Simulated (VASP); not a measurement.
# Ca3GeN (Pm-3m) in VASP: single point with PBE

Aim: the single point of Ca3GeN with PBE.

All numbers are computed with VASP 6.6.1; they aren't measurements. Logs are shortened: lines on timing, memory, paths and dates and some standing lists are left out, and cuts for length are marked.

## Step 1: Starting point

The structure is cubic, space group Pm-3m (No. 221). The conventional cell has a = 4.757 Å, b = 4.757 Å, c = 4.757 Å, α = 90.00°, β = 90.00°, γ = 90.00°. Ca (site symmetry 4/mmm) has 2 N at 2.38 Å as nearest neighbours. Around Ge (site symmetry m-3m) lie 12 Ca at 3.36 Å. Around N (site symmetry m-3m) lie 6 Ca at 2.38 Å.

## Step 2: Single point, PBE

File INCAR:

```
  PREC = Accurate
  ENCUT = 520
  EDIFF = 1E-7
  ISMEAR = 0
  SIGMA = 0.15
  LREAL = False
  LASPH = True
  NELM = 100
  ALGO = Fast
  ISIF = 2
  LWAVE = False
  LCHARG = False
  GGA = PE
  NBANDS = 32
```

File KPOINTS:

```
regular mesh
0
Gamma
  10 10 10
```

File POSCAR:

```
Ca3GeN
1.0
    4.7573000000      0.0000000000      0.0000000000
    0.0000000000      4.7573000000      0.0000000000
    0.0000000000      0.0000000000      4.7573000000
Ca Ge N
3 1 1
Direct
    0.0000000000      0.5000000000      0.5000000000
    0.5000000000      0.0000000000      0.5000000000
    0.5000000000      0.5000000000      0.0000000000
    0.0000000000      0.0000000000      0.0000000000
    0.5000000000      0.5000000000      0.5000000000
```

Potentials or basis: VASP PAW PBE potentials, release 64 (Ca_sv, Ge_d, N).

Launch:

```console
cat potpaw_PBE.64/Ca_sv/POTCAR potpaw_PBE.64/Ge_d/POTCAR potpaw_PBE.64/N/POTCAR > POTCAR
mpirun -np 1 vasp_std > vasp.out
```

OUTCAR:

```text
PREC = Accurate
   ENCUT = 520
   EDIFF = 1E-7
   ISMEAR = 0
   LREAL = False
   LASPH = True
   NELM = 100
   ISIF = 2
   GGA = PE

 ion  position               nearest neighbor table
   1  0.000  0.500  0.500-   5 2.38   5 2.38
   2  0.500  0.000  0.500-   5 2.38   5 2.38
   3  0.500  0.500  0.000-   5 2.38   5 2.38
   4  0.000  0.000  0.000-
   5  0.500  0.500  0.500-   1 2.38   2 2.38   3 2.38   3 2.38   2 2.38   1 2.38

  LATTYP: Found a simple cubic cell.
 ALAT       =     4.7573000000

  Lattice vectors:

 A1 = (   4.7573000000,   0.0000000000,   0.0000000000)
 A2 = (   0.0000000000,   4.7573000000,   0.0000000000)
 A3 = (   0.0000000000,   0.0000000000,   4.7573000000)

Analysis of symmetry for initial positions (statically):
=====================================================================
 Subroutine PRICEL returns:
 Original cell was already a primitive cell.

 Routine SETGRP: Setting up the symmetry group for a
 simple cubic supercell.

 Subroutine GETGRP returns: Found 48 space group operations
 (whereof 48 operations were pure point group operations)
 out of a pool of 48 trial point group operations.

The static configuration has the point symmetry O_h .

Analysis of symmetry for dynamics (positions and initial velocities):
=====================================================================
 Subroutine PRICEL returns:
 Original cell was already a primitive cell.

 Routine SETGRP: Setting up the symmetry group for a
 simple cubic supercell.

 Subroutine GETGRP returns: Found 48 space group operations
 (whereof 48 operations were pure point group operations)
 out of a pool of 48 trial point group operations.

The dynamic configuration has the point symmetry O_h .

 Subroutine INISYM returns: Found 48 space group operations
 (whereof 48 operations are pure point group operations),
 and found     1 'primitive' translations

----------------------------------------------------------------------------------------

                                     Primitive cell

  volume of cell :     107.6668

  direct lattice vectors                    reciprocal lattice vectors
     4.757300000  0.000000000  0.000000000     0.210203267  0.000000000  0.000000000
     0.000000000  4.757300000  0.000000000     0.000000000  0.210203267  0.000000000
     0.000000000  0.000000000  4.757300000     0.000000000  0.000000000  0.210203267

  length of vectors
     4.757300000  4.757300000  4.757300000     0.210203267  0.210203267  0.210203267

  position of ions in fractional coordinates (direct lattice)
     0.000000000  0.500000000  0.500000000
     0.500000000  0.000000000  0.500000000
     0.500000000  0.500000000  0.000000000
     0.000000000  0.000000000  0.000000000
     0.500000000  0.500000000  0.500000000

  ion indices of the primitive-cell ions
   primitive index   ion index
                 1           1
                 2           2
                 3           3
                 4           4
                 5           5

----------------------------------------------------------------------------------------

 KPOINTS: regular mesh

Automatic generation of k-mesh.
 Grid dimensions read from file:
 generate k-points for:   10   10   10

 Generating k-lattice:

  Cartesian coordinates                     Fractional coordinates (reciprocal lattice)
     0.021020327  0.000000000  0.000000000     0.100000000  0.000000000  0.000000000
     0.000000000  0.021020327  0.000000000     0.000000000  0.100000000  0.000000000
     0.000000000  0.000000000  0.021020327     0.000000000  0.000000000  0.100000000

  Length of vectors
     0.021020327  0.021020327  0.021020327

  Shift w.r.t. Gamma in fractional coordinates (k-lattice)
     0.000000000  0.000000000  0.000000000

 Subroutine IBZKPT returns following result:
 ===========================================

 Found     56 irreducible k-points:

 Following reciprocal coordinates:
            Coordinates               Weight
  0.000000  0.000000  0.000000      1.000000
  0.100000  0.000000  0.000000      6.000000
  0.200000  0.000000  0.000000      6.000000
  0.300000  0.000000  0.000000      6.000000
  0.400000  0.000000  0.000000      6.000000
  0.500000  0.000000  0.000000      3.000000
[... 16 lines left out ...]
  0.200000  0.100000  0.100000     24.000000
  0.300000  0.100000  0.100000     24.000000
 [... further k-points ...]
   k-points           NKPTS =     56   k-points in BZ     NKDIM =     56   number of bands    NBANDS=     32
   number of dos      NEDOS =    301   number of ions     NIONS =      5
   total plane-waves  NPLWV =  46656
   dimension x,y,z NGX =    36 NGY =   36 NGZ =   36
   dimension x,y,z NGXF=    72 NGYF=   72 NGZF=   72
   ions per type =               3   1   1
   NGX,Y,Z   is equivalent  to a cutoff of  12.58, 12.58, 12.58 a.u.
   NGXF,Y,Z  is equivalent  to a cutoff of  25.16, 25.16, 25.16 a.u.
 SYSTEM =  unknown system
   PREC   = accura    normal or accurate (medium, high low for compatibility)
   ISTART =      0    job   : 0-new  1-cont  2-samecut
   ICHARG =      2    charge: 1-file 2-atom 10-const
   ISPIN  =      1    spin polarized calculation?
   LNONCOLLINEAR =      F non collinear calculations
   LSORBIT =      F    spin-orbit coupling
   LASPH  =      T    aspherical Exc in radial PAW
   ENCUT  =  520.0 eV  38.22 Ry    6.18 a.u.   8.85  8.85  8.85*2*pi/ulx,y,z
   NELM   =    100;   NELMIN=  2; NELMDL= -5     # of ELM steps
   EDIFF  = 0.1E-06   stopping-criterion for ELM
   LREAL  =      F    real-space projection
   EDIFFG = 0.1E-05   stopping-criterion for IOM
   NSW    =      0    number of steps for IOM
   IBRION =     -1    ionic relax: 0-MD 1-quasi-New 2-CG
   NFREE  =      0    steps in history (QN), initial steepest desc. (CG)
   ISIF   =      2    stress and relaxation
   ISYM   =      2    0-nonsym 1-usesym 2-fastsym
   POTIM  = 0.5000    time-step for ionic-motion
   TEBEG  =    0.0;   TEEND  =   0.0 temperature during run
   PSTRESS=    0.0 pullay stress
   NELECT =      49.0000    total number of electrons
   NUPDOWN=      -1.0000    fix difference up-down
   EMIN   =  10.00;   EMAX   =-10.00  energy-range for DOS
   EFERMI =   0.00;   METHOD = LEGACY
   ISMEAR =     0;   SIGMA  =   0.15  broadening in eV -4-tet -1-fermi 0-gaus
   EFERMI_NEDOS =   21; number of points for ismear=-14 and -15
   IALGO  =     68    algorithm
   IMIX   =      4    mixing-type and parameters
     AMIX     =   0.40;   BMIX     =  1.00
     AMIX_MAG =   1.60;   BMIX_MAG =  1.00
  volume/ion in A,a.u.               =      21.53       145.31
  Fermi-wavevector in a.u.,A,eV,Ry     =   1.259253  2.379643 21.575004  1.585718
  Thomas-Fermi vector in A             =   2.392822
   LORBIT       =      0    0 simple, 1 ext, 2 COOP (PROOUT), +10 PAW based schemes
   GGA     = PE    functional components
   LHFCALC =     F    Hartree Fock is set to
   AEXX    =    0.0000 exact exchange contribution
   IVDW    =     0    specifies the selected vdW correction
   LEPSILON=     F    determine dielectric tensor
   LRPA    =     F    only Hartree local field effects (RPA)
 non-spin polarized calculation
 RMM-DIIS sequential band-by-band and
 Gauss-broadening in eV      SIGMA  =   0.15
  energy-cutoff  :      520.00
  volume of cell :      107.67
 maximum number of plane-waves:      2945
 NGX is ok and might be reduce to    36
   NGX = 17   NGY = 17   NGZ = 17

 number of electron      48.9999991 magnetization

 Free energy of the ion-electron system (eV)
  ---------------------------------------------------
  ext. energy  EPLUGINS =         0.00000000
  ---------------------------------------------------
  free energy    TOTEN  =       -22.30647279 eV

  energy without entropy =      -22.26248793  energy(sigma->0) =      -22.28448036

 E-fermi :   3.2411     XC(G=0):  -9.6552

 val. band max:        3.2184219021   @ k =   0.1000   0.1000   0.1000
 cond. band min:       3.2435698768   @ k =   0.2000   0.2000   0.0000
 fundamental gap:      0.0251479746
 Fermi energy:         3.2411019716

 k-point     1 :       0.0000    0.0000    0.0000
  band No.  band energies     occupation
      1     -36.4788      2.00000
      2     -36.3766      2.00000
      3     -36.3766      2.00000
      4     -19.9098      2.00000
      5     -19.9098      2.00000
      6     -19.9098      2.00000
[... 24 lines left out ...]
     31       5.8213      0.00000
     32       8.3222      0.00000

 k-point     2 :       0.1000    0.0000    0.0000
  band No.  band energies     occupation
      1     -36.4765      2.00000
      2     -36.3788      2.00000
      3     -36.3766      2.00000
      4     -19.9099      2.00000
      5     -19.9099      2.00000
      6     -19.9098      2.00000
[... 24 lines left out ...]
     31       6.2568      0.00000
     32       8.3456      0.00000

 k-point     3 :       0.2000    0.0000    0.0000
  band No.  band energies     occupation
      1     -36.4701      2.00000
      2     -36.3850      2.00000
      3     -36.3765      2.00000
      4     -19.9103      2.00000
      5     -19.9103      2.00000
      6     -19.9098      2.00000
[... 24 lines left out ...]
     31       7.0384      0.00000
     32       8.0165      0.00000

 k-point     4 :       0.3000    0.0000    0.0000
  band No.  band energies     occupation
      1     -36.4606      2.00000
      2     -36.3944      2.00000
      3     -36.3764      2.00000
      4     -19.9107      2.00000
      5     -19.9107      2.00000
      6     -19.9098      2.00000
[... 654 lines left out ...]
     31       6.9156      0.00000
     32       8.3467      0.00000

 k-point    23 :       0.2000    0.1000    0.1000
  band No.  band energies     occupation
      1     -36.4661      2.00000
      2     -36.3857      2.00000
      3     -36.3797      2.00000
      4     -19.9103      2.00000
      5     -19.9103      2.00000
      6     -19.9100      2.00000
[... 24 lines left out ...]
     31       7.3495      0.00000
     32       8.2302      0.00000

 k-point    24 :       0.3000    0.1000    0.1000
  band No.  band energies     occupation
      1     -36.4569      2.00000
      2     -36.3947      2.00000
      3     -36.3796      2.00000
      4     -19.9107      2.00000
      5     -19.9107      2.00000
      6     -19.9100      2.00000
[... 24 lines left out ...]
     31       7.4964      0.00000
     32       8.1958      0.00000

 [... further k-points ...]

------------------------ aborting loop because EDIFF is reached ----------------------------------------

  FORCE on cell =-STRESS in cart. coord.  units (eV):
  Direction    XX          YY          ZZ          XY          YZ          ZX
  --------------------------------------------------------------------------------------
  -------------------------------------------------------------------------------------
  Total        1.6102247      1.6102247      1.6102247     -0.0000000      0.0000000      0.0000000
  in kB       23.9615805     23.9615805     23.9615805     -0.0000000      0.0000000      0.0000000
  external PRESSURE =      23.9615805 kB  Pullay stress =       0.0000000 kB

 VOLUME and BASIS-vectors are now :
 -----------------------------------------------------------------------------
  energy-cutoff  :      520.00
  volume of cell :      107.67
      direct lattice vectors                 reciprocal lattice vectors
     4.757300000  0.000000000  0.000000000     0.210203267  0.000000000  0.000000000
     0.000000000  4.757300000  0.000000000     0.000000000  0.210203267  0.000000000
     0.000000000  0.000000000  4.757300000     0.000000000  0.000000000  0.210203267

 POSITION                                       TOTAL-FORCE (eV/Angst)
 -----------------------------------------------------------------------------------
      0.00000      2.37865      2.37865         0.000000      0.000000      0.000000
      2.37865      0.00000      2.37865         0.000000      0.000000      0.000000
      2.37865      2.37865      0.00000         0.000000      0.000000      0.000000
      0.00000      0.00000      0.00000         0.000000      0.000000      0.000000
      2.37865      2.37865      2.37865         0.000000      0.000000      0.000000
 -----------------------------------------------------------------------------------
    total drift:                               -0.000000     -0.000000      0.000000

  FREE ENERGIE OF THE ION-ELECTRON SYSTEM (eV)
  ---------------------------------------------------
  free  energy   TOTEN  =       -22.3064727885 eV

  energy  without entropy=      -22.2624879258  energy(sigma->0) =      -22.28448036
```

Run time: 16 min. Hardware: 1 thread of Intel Xeon Platinum 8488C (Sapphire Rapids), shared host; peak memory 0.33 GiB.

Results:

```
Free energy            : -22.3065 eV
Pressure               : 2.4 GPa
Band gap on the k mesh : none (metal or under the smearing width)
```
